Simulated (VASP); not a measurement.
The system is In2Ni3Se2.

```xyz
7
Lattice="2.7101 1.5647 4.7175 -2.7101 1.5647 4.7175 0.0000 -3.1293 4.7175" Properties=species:S:1:pos:R:3 pbc="T T T"
In    0.0000    0.0000    7.0762
In    0.0000    0.0000    0.0000
Se    0.0000    0.0000   10.1502
Se    0.0000    0.0000    4.0022
Ni    1.3550    0.7823    2.3587
Ni   -1.3550    0.7823    2.3587
Ni    0.0000   -1.5647    2.3587
```

The cell comes from a database or a generator and needn't be the stable form of this composition.

```yaml
Program: VASP 6.6.1
Task: relaxation of cell and atoms
Functional: PBE
Potentials_or_basis: VASP PAW PBE potentials, release 54 (In_d, Se, Ni)
Cutoff: 600 eV
k_mesh: 5 × 5 × 5
Occupations: fermi-dirac, width 0.05 eV
Spin: collinear spin, ferromagnetic start
Starting_moments: "[0.0, 0.0, 0.0, 0.0, 1.0, 1.0, 1.0] μB"
```

At the start: pressure 3.3 GPa; volume 17.15 Å³/atom.

**Question.** Where does the relaxation end?

**Answer.** Over 6 steps the energy falls by 5.8 meV/atom and the volume is 17.74 Å³/atom (+3.4 %); space group R-3m (No. 166, to 0.05 Å); moment 0.00 μB per cell.

The path:
```tsv
step	energy change (eV)	largest force (eV/Å)	pressure (GPa)	volume (Å³)
1	0.0000	0.3645	3.30	120.02
2	-0.0144	0.4986	-2.13	126.27
3	-0.0380	0.1383	0.11	123.44
4	-0.0395	0.0821	0.06	123.73
5	-0.0403	0.0100	0.00	124.11
6	-0.0403	0.0004	-0.02	124.16
```

Final structure:
```yaml
crystal:
  lattice:
    - [2.73790, 1.58073, 4.78149]
    - [-2.73790, 1.58073, 4.78149]
    - [0.00000, -3.16145, 4.78149]
  atoms:
    - { symbol: In, position: [0.50000, 0.50000, 0.50000] }
    - { symbol: In, position: [0.00000, 0.00000, 0.00000] }
    - { symbol: Se, position: [0.71751, 0.71751, 0.71751] }
    - { symbol: Se, position: [0.28249, 0.28249, 0.28249] }
    - { symbol: Ni, position: [0.50000, 0.00000, 0.00000] }
    - { symbol: Ni, position: [0.00000, 0.50000, 0.00000] }
    - { symbol: Ni, position: [0.00000, 0.00000, 0.50000] }
```

Cost: the PBE cell relaxation behind this (7 atoms in its input) took 14 min on one MPI rank of Intel Xeon 6975P-C (Granite Rapids). The command was `mpirun -np 1 vasp_std > vasp.out`. The host was shared with other jobs.
